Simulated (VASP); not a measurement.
# Ti3AlC2: the relaxed cell at several levels, part 2 of 4

How close do the usual functionals, with and without dispersion, come to the cell of Ti3AlC2? The start is a computed cell from the Materials Project.

VASP 6.6.1, plane waves and PAW; the level of theory is named at each step.

So far. Step 2 (Relaxation with LDA): It ends with a largest force of 0.003 eV/Å and a pressure of -0.11 GPa. The conventional cell has a = 3.031 and c = 18.340 Å.

## 3. Relaxation with PBEsol

This step: PBEsol; plane waves and PAW (Ti_sv, Al, C) (VASP 6.6.1).

PBEsol restores the gradient expansion of exchange and is tuned for the cells of solids.

INCAR

```
SYSTEM = Ti3AlC2
PREC = Accurate
ENCUT = 560
EDIFF = 1E-06
NELM = 100
ISMEAR = -1
SIGMA = 0.05
LREAL = .FALSE.
ALGO = Normal
GGA = PS
NBANDS = 59
LASPH = .TRUE.
LORBIT = 11
LWAVE = .FALSE.
LCHARG = .FALSE.
KPAR = 8
IBRION = 2
NSW = 60
ISIF = 3
EDIFFG = -0.01
```

POSCAR

```
Ti3AlC2
1.0
    3.0715882124      0.0000000000      0.0000000000
   -1.5357941062      2.6600734219      0.0000000000
    0.0000000000      0.0000000000     18.6239832300
Ti Al C
6 2 4
Direct
    0.6666666700      0.3333333300      0.3726033900
    0.3333333300      0.6666666700      0.8726033900
    0.3333333300      0.6666666700      0.6273966100
    0.6666666700      0.3333333300      0.1273966100
    0.0000000000      0.0000000000      0.5000000000
    0.0000000000      0.0000000000      0.0000000000
    0.0000000000      0.0000000000      0.7500000000
    0.0000000000      0.0000000000      0.2500000000
    0.3333333300      0.6666666700      0.4305387800
    0.6666666700      0.3333333300      0.9305387800
    0.3333333300      0.6666666700      0.0694612200
    0.6666666700      0.3333333300      0.5694612200
```

KPOINTS

```
Automatic mesh
0
Gamma
8 8 2
0 0 0
```

Potentials, in the order of the species: Ti_sv, Al and C (PBE family, release 64).

Started as:

```bash
$ mpirun -np 8 vasp_std
```

What it wrote:

```text
[banner, memory and clock lines left out]
running    8 mpi-ranks, on    1 nodes
 distrk:  each k-point on    1 cores,    8 groups
 distr:  one band on    1 cores,    1 groups

 POSCAR found type information on POSCAR TiAlC
 POSCAR found :  3 types and      12 ions
 [... a notice as in an earlier step ...]

 [... a notice as in an earlier step ...]

 LDA part: xc-table for (Slater+PW92), standard interpolation
 POSCAR, INCAR and KPOINTS ok, starting setup
 FFT: planning ... GRIDC
 FFT: planning ... GRID_SOFT
 FFT: planning ... GRID
 WAVECAR not read
 entering main loop
       N       E                     dE             d eps       ncg     rms          rms(c)
DAV:   1     0.132853816399E+04    0.13285E+04   -0.46622E+04  2360   0.196E+03
DAV:   2     0.903510422914E+02   -0.12382E+04   -0.12017E+04  2360   0.602E+02
DAV:   3    -0.110626007955E+03   -0.20098E+03   -0.19370E+03  3491   0.203E+02
DAV:   4    -0.132342647899E+03   -0.21717E+02   -0.21584E+02  3368   0.635E+01
DAV:   5    -0.133840509545E+03   -0.14979E+01   -0.14964E+01  3704   0.149E+01    0.408E+01
DAV:   6    -0.107443707918E+03    0.26397E+02   -0.21548E+02  3230   0.759E+01    0.123E+01
DAV:   7    -0.107467389410E+03   -0.23681E-01   -0.36450E+01  3416   0.315E+01    0.941E+00
DAV:   8    -0.106913361693E+03    0.55403E+00   -0.98578E+00  3223   0.163E+01    0.585E+00
DAV:   9    -0.106764058241E+03    0.14930E+00   -0.14129E+00  3389   0.643E+00    0.189E+00
DAV:  10    -0.106746094568E+03    0.17964E-01   -0.34490E-01  3682   0.366E+00    0.908E-01
DAV:  11    -0.106756061060E+03   -0.99665E-02   -0.61283E-02  3397   0.162E+00    0.529E-01
DAV:  12    -0.106753845622E+03    0.22154E-02   -0.21289E-02  3253   0.133E+00    0.101E-01
DAV:  13    -0.106753878494E+03   -0.32872E-04   -0.20189E-03  3696   0.302E-01    0.418E-02
DAV:  14    -0.106753880953E+03   -0.24592E-05   -0.40227E-04  3189   0.142E-01    0.184E-02
DAV:  15    -0.106753883333E+03   -0.23797E-05   -0.60762E-05  3640   0.377E-02    0.113E-02
DAV:  16    -0.106753880692E+03    0.26407E-05   -0.13742E-05  2917   0.247E-02    0.134E-03
DAV:  17    -0.106753881371E+03   -0.67949E-06   -0.10376E-06  1656   0.936E-03
   1 F= -.10675388E+03 E0= -.10673892E+03  d E =-.106754E+03
 curvature:   0.00 expect dE= 0.000E+00 dE for cont linesearch  0.000E+00
 trial: gam= 0.00000 g(F)=  0.123E-01 g(S)=  0.175E+00 ort = 0.000E+00 (trialstep = 0.100E+01)
 search vector abs. value=  0.188E+00
 bond charge predicted
       N       E                     dE             d eps       ncg     rms          rms(c)
DAV:   1    -0.108475384711E+03   -0.17215E+01   -0.51778E+01  3059   0.629E+01    0.125E+01
DAV:   2    -0.106947102233E+03    0.15283E+01   -0.13477E+01  3042   0.242E+01    0.398E+00
DAV:   3    -0.106686531632E+03    0.26057E+00   -0.15585E+00  3358   0.752E+00    0.143E+00
DAV:   4    -0.106697461029E+03   -0.10929E-01   -0.60926E-01  3429   0.653E+00    0.113E+00
DAV:   5    -0.106690571325E+03    0.68897E-02   -0.23081E-01  3566   0.369E+00    0.691E-01
DAV:   6    -0.106703767621E+03   -0.13196E-01   -0.29684E-02  3152   0.105E+00    0.448E-01
DAV:   7    -0.106717912852E+03   -0.14145E-01   -0.14786E-02  3642   0.572E-01    0.138E-01
DAV:   8    -0.106721935874E+03   -0.40230E-02   -0.10707E-02  3656   0.372E-01    0.854E-02
DAV:   9    -0.106722151838E+03   -0.21596E-03   -0.10972E-03  3269   0.150E-01    0.832E-02
DAV:  10    -0.106722563950E+03   -0.41211E-03   -0.67673E-04  3522   0.120E-01    0.162E-02
DAV:  11    -0.106722585745E+03   -0.21795E-04   -0.16628E-04  3191   0.361E-02    0.114E-02
DAV:  12    -0.106722588790E+03   -0.30453E-05   -0.13234E-05  2719   0.144E-02    0.101E-02
DAV:  13    -0.106722587516E+03    0.12742E-05   -0.33805E-06  2337   0.137E-02    0.245E-03
DAV:  14    -0.106722587548E+03   -0.32316E-07   -0.50748E-07  1415   0.455E-03
   2 F= -.10672259E+03 E0= -.10670800E+03  d E =0.312938E-01
[...]
3 F= -.10679528E+03 E0= -.10678051E+03  d E =-.413969E-01
[...]
4 F= -.10679527E+03 E0= -.10678051E+03  d E =-.413905E-01
 curvature:  -0.21 expect dE=-0.315E-03 dE for cont linesearch -0.490E-05
 ZBRENT: accuracy reached
 trial: gam= 0.01945 g(F)=  0.153E-02 g(S)=  0.275E-05 ort =-0.212E-02 (trialstep = 0.888E+00)
 search vector abs. value=  0.152E-02
 bond charge predicted
       N       E                     dE             d eps       ncg     rms          rms(c)
DAV:   1    -0.106795519259E+03   -0.24825E-03   -0.15501E-01  2566   0.340E+00    0.219E-01
DAV:   2    -0.106796069513E+03   -0.55025E-03   -0.18262E-02  3195   0.899E-01    0.156E-01
DAV:   3    -0.106795982584E+03    0.86929E-04   -0.25526E-03  3305   0.572E-01    0.833E-02
DAV:   4    -0.106795927892E+03    0.54691E-04   -0.97020E-04  3404   0.355E-01    0.504E-02
DAV:   5    -0.106795902366E+03    0.25527E-04   -0.33507E-04  3273   0.196E-01    0.185E-02
DAV:   6    -0.106795910987E+03   -0.86213E-05   -0.60371E-05  3258   0.523E-02    0.164E-02
DAV:   7    -0.106795913738E+03   -0.27516E-05   -0.34141E-06  2345   0.121E-02    0.964E-03
DAV:   8    -0.106795916771E+03   -0.30327E-05   -0.42948E-06  2275   0.945E-03    0.220E-03
DAV:   9    -0.106795917065E+03   -0.29387E-06   -0.63765E-07  1431   0.539E-03
   5 F= -.10679592E+03 E0= -.10678125E+03  d E =-.645231E-03
 trial-energy change:   -0.000645  1 .order   -0.000650   -0.001327    0.000027
 step:   0.8701(harm=  0.8705)  dis= 0.00329  next Energy=  -106.795917 (dE=-0.646E-03)
 reached required accuracy - stopping structural energy minimisation
```

Elapsed: 5.7 min, on 8 MPI ranks of AMD EPYC 7R43, shared host; peak memory 3.2 GiB.

From OUTCAR (step 3):

```text
 Found     20 irreducible k-points:

   NELECT =      94.0000    total number of electrons

 E-fermi :   8.4805

 k-point     1 :       0.0000    0.0000    0.0000
  band No.  band energies     occupation
    ...
     40       7.0294      2.00000
     41       7.0294      2.00000
     42       7.0337      2.00000
     43       7.0337      2.00000
     44       7.4342      2.00000
     45       9.1118      0.00001
     46       9.2211      0.00000
     47       9.2211      0.00000
     48       9.2308      0.00000
     49       9.2308      0.00000
    ...

 k-point     2 :       0.1250    0.0000    0.0000
  band No.  band energies     occupation
    ...
     40       6.4269      2.00000
     41       6.9612      2.00000
     42       6.9648      2.00000
     43       7.1179      2.00000
     44       7.4659      2.00000
     45       8.7709      0.00599
     46       8.7952      0.00369
     47       9.0867      0.00001
     48       9.3880      0.00000
     49       9.4310      0.00000
    ...

  Total        0.0546727      0.0546727      0.0653233      0.0000000      0.0000000     -0.0000000
  in kB        0.5879667      0.5879667      0.7025059      0.0000000      0.0000000     -0.0000000
  external PRESSURE =       0.6261464 kB  Pullay stress =       0.0000000 kB

  energy-cutoff  :      560.00
  volume of cell :      148.98
      direct lattice vectors                 reciprocal lattice vectors
     3.050906056  0.000000000  0.000000000     0.327771482  0.189238953 -0.000000000
    -1.525453028  2.642162149  0.000000000    -0.000000000  0.378477907 -0.000000000
     0.000000000  0.000000000 18.481624954     0.000000000 -0.000000000  0.054107796

 POSITION                                       TOTAL-FORCE (eV/Angst)
 -----------------------------------------------------------------------------------
      1.52545      0.88072      6.88993         0.000000     -0.000000      0.004409
     -0.00000      1.76144     16.13074        -0.000000      0.000000      0.004409
     -0.00000      1.76144     11.59169        -0.000000     -0.000000     -0.004409
      1.52545      0.88072      2.35088         0.000000     -0.000000     -0.004409
      1.52545      2.64216      9.24081        -0.000000      0.000000      0.000000
      1.52545      2.64216      0.00000        -0.000000      0.000000      0.000000
      1.52545      2.64216     13.86122        -0.000000      0.000000      0.000000
      1.52545      2.64216      4.62041        -0.000000      0.000000      0.000000
     -0.00000      1.76144      7.96030        -0.000000      0.000000      0.003572
      1.52545      0.88072     17.20112        -0.000000      0.000000      0.003572
     -0.00000      1.76144      1.28051        -0.000000     -0.000000     -0.003572
      1.52545      0.88072     10.52132        -0.000000     -0.000000     -0.003572
 -----------------------------------------------------------------------------------
    total drift:                                0.000000     -0.000000     -0.000000

  FREE ENERGIE OF THE ION-ELECTRON SYSTEM (eV)
  ---------------------------------------------------
  free  energy   TOTEN  =      -106.7959170649 eV

  energy  without entropy=     -106.7665735156  energy(sigma->0) =     -106.78124529

 total charge
# of ion       s       p       d       tot
------------------------------------------
    1        2.212   6.222   1.988  10.421
    2        2.212   6.222   1.988  10.421
    3        2.212   6.222   1.988  10.421
    4        2.212   6.222   1.988  10.421
    5        2.202   6.257   1.974  10.434
    6        2.202   6.257   1.974  10.434
    7        0.433   0.362   0.000   0.795
    8        0.433   0.362   0.000   0.795
    9        0.892   1.537   0.000   2.429
   10        0.892   1.537   0.000   2.429
   11        0.892   1.537   0.000   2.429
   12        0.892   1.537   0.000   2.429
--------------------------------------------------
tot         17.687  44.272  11.899  73.859

[... 9 parts as in an earlier step ...]

[... 5 further parts left out ...]
```

The PAW data sets were made with PBE, which is usual practice but a small mismatch for other functionals.

Relaxation path:

```
step  energy less that of the first step (eV)  largest force (eV/Å)  pressure (GPa)  volume (Å³)
   1                                   0.0000                0.2519           -4.01       152.17
   2                                   0.0313                0.4485            5.65       145.29
   3                                  -0.0414                0.0766           -0.07       149.16
   4                                  -0.0414                0.0784            0.00       149.10
   5                                  -0.0420                0.0044            0.06       148.98
```

```
conventional cell, symmetrised  before   after  change
                         a (Å)   3.072   3.051  -0.7 %
                         b (Å)   3.072   3.051  -0.7 %
                         c (Å)  18.624  18.482  -0.8 %
              volume (Å³/atom)   12.68   12.42  -2.1 %
```

Final coordinates:

```
Ti Al C
1.0
     3.05091    0.00000    0.00000
    -1.52545    2.64216    0.00000
     0.00000    0.00000   18.48162
Ti Al C
6 2 4
Direct
  0.66667 0.33333 0.37280
  0.33333 0.66667 0.87280
  0.33333 0.66667 0.62720
  0.66667 0.33333 0.12720
  0.00000 0.00000 0.50000
  0.00000 0.00000 0.00000
  0.00000 0.00000 0.75000
  0.00000 0.00000 0.25000
  0.33333 0.66667 0.43071
  0.66667 0.33333 0.93071
  0.33333 0.66667 0.06929
  0.66667 0.33333 0.56929
```

This step gave:

```yaml
free_energy_toten: -106.7959 eV
energy_at_zero_smearing: -106.7812 eV
fermi_energy: 8.480 eV
pressure: 0.06261 GPa
scf_cycles_over_all_ionic_steps: 63
```

It ends at 12.42 Å³/atom, -2.1 % from the start, with 0.06 GPa left. The conventional cell has a = 3.051 and c = 18.482 Å.

## 4. Relaxation with r2SCAN

This step: r2SCAN; plane waves and PAW (Ti_sv, Al, C) (VASP 6.6.1).

r2SCAN adds the kinetic-energy density, costs more than a GGA and is run with LASPH.

INCAR: that of step 3 with these lines changed.

```diff
@@ -9,5 +9,5 @@
 ALGO = Normal
-GGA = PS
+METAGGA = R2SCAN
+LASPH = .TRUE.
 NBANDS = 59
-LASPH = .TRUE.
 LORBIT = 11
```

POSCAR is that of step 3.

KPOINTS is that of step 3.

Started as:

```bash
$ mpirun -np 8 vasp_std
```

What it wrote:

```text
[banner, memory and clock lines left out]
running    8 mpi-ranks, on    1 nodes
[...]
[... a notice as in an earlier step ...]

 [... a notice as in an earlier step ...]

 LDA part: xc-table for (None), standard interpolation
 POSCAR, INCAR and KPOINTS ok, starting setup
[...]
entering main loop
       N       E                     dE             d eps       ncg     rms          rms(c)
DAV:   1     0.133806616253E+04    0.13381E+04   -0.47917E+04  2360   0.202E+03
DAV:   2     0.465182453456E+02   -0.12915E+04   -0.12545E+04  2360   0.623E+02
DAV:   3    -0.163034280266E+03   -0.20955E+03   -0.20205E+03  3488   0.212E+02
DAV:   4    -0.187626628973E+03   -0.24592E+02   -0.24452E+02  3416   0.676E+01
[...]
DAV:  14    -0.141605291899E+03   -0.11574E-04   -0.20401E-04  3773   0.910E-02    0.173E-02
DAV:  15    -0.141605291939E+03   -0.40403E-07   -0.64694E-05  3224   0.423E-02    0.537E-03
DAV:  16    -0.141605291171E+03    0.76849E-06   -0.42491E-06  2541   0.157E-02
   1 F= -.14160529E+03 E0= -.14159263E+03  d E =-.141605E+03
[... from here on, the cycles between the ionic steps are left out ...]
   2 F= -.14160538E+03 E0= -.14159274E+03  d E =-.845975E-04
   3 F= -.14160545E+03 E0= -.14159281E+03  d E =-.159736E-03
   4 F= -.14160555E+03 E0= -.14159294E+03  d E =-.979233E-04
   5 F= -.14160556E+03 E0= -.14159296E+03  d E =-.107940E-03
   6 F= -.14160556E+03 E0= -.14159297E+03  d E =-.107790E-03
   7 F= -.14160558E+03 E0= -.14159300E+03  d E =-.251377E-04
 trial-energy change:   -0.000025  1 .order   -0.000020   -0.000035   -0.000006
 step:   1.1298(harm=  1.2359)  dis= 0.00077  next Energy=  -141.605584 (dE=-0.254E-04)
 reached required accuracy - stopping structural energy minimisation
```

Elapsed: 14 min, on 8 MPI ranks; peak memory 3.2 GiB.

Parts of OUTCAR (step 4):

```text
  Total        0.0237253      0.0237253      0.0321804      0.0000000     -0.0000000      0.0000000
  in kB        0.2498529      0.2498529      0.3388934      0.0000000     -0.0000000      0.0000000
  external PRESSURE =       0.2795331 kB  Pullay stress =       0.0000000 kB

 POSITION                                       TOTAL-FORCE (eV/Angst)
 -----------------------------------------------------------------------------------
      1.53604      0.88683      6.93233         0.000000      0.000000      0.000777
     -0.00000      1.77367     16.23941        -0.000000      0.000000      0.000777
     -0.00000      1.77367     11.68184         0.000000     -0.000000     -0.000777
      1.53604      0.88683      2.37476         0.000000     -0.000000     -0.000777
     -0.00000      0.00000      9.30708        -0.000000     -0.000000     -0.000000
      0.00000      0.00000      0.00000        -0.000000     -0.000000     -0.000000
     -0.00000      0.00000     13.96063        -0.000000     -0.000000     -0.000000
     -0.00000      0.00000      4.65354        -0.000000     -0.000000     -0.000000
     -0.00000      1.77367      8.01300        -0.000000      0.000000     -0.001765
      1.53604      0.88683     17.32008         0.000000     -0.000000     -0.001765
     -0.00000      1.77367      1.29409        -0.000000      0.000000      0.001765
      1.53604      0.88683     10.60117         0.000000     -0.000000      0.001765
 -----------------------------------------------------------------------------------
    total drift:                                0.000000      0.000000      0.000000

  FREE ENERGIE OF THE ION-ELECTRON SYSTEM (eV)
  ---------------------------------------------------
  free  energy   TOTEN  =      -141.6055838344 eV

  energy  without entropy=     -141.5804065344  energy(sigma->0) =     -141.59299518

[... 2 parts as in an earlier step ...]

[... 2 further parts left out ...]
[key lines of the parts left out:]
E-fermi :   8.4612
```

Little changed from the start: no atom moved by 0.005 Å and no cell edge by 0.1 %.

It ends at 12.68 Å³/atom, under 0.05 % from the start, with 0.03 GPa left. The conventional cell has a = 3.072 and c = 18.614 Å.

(Continued in part 3 of 4.)

[Lines on the potential files, build, host, timing and source positions are cut from VASP's logs without a mark.]

[Logs are printed without paths, hosts, clocks, repeated set-up lines and the standing remarks that a program may print on its own settings, such as how far it seeks lower states.]

[Hosts, paths, dates, database ids (printed as entryN), source tags and the programs' standing remarks are cut or masked in the printed files.]

[A measured line is paired with the nearest computed mode of its activity, which favours agreement.]

[In band tables of VASP the shares of atoms and orbitals are scaled to a sum of 1 inside the atoms' spheres.]
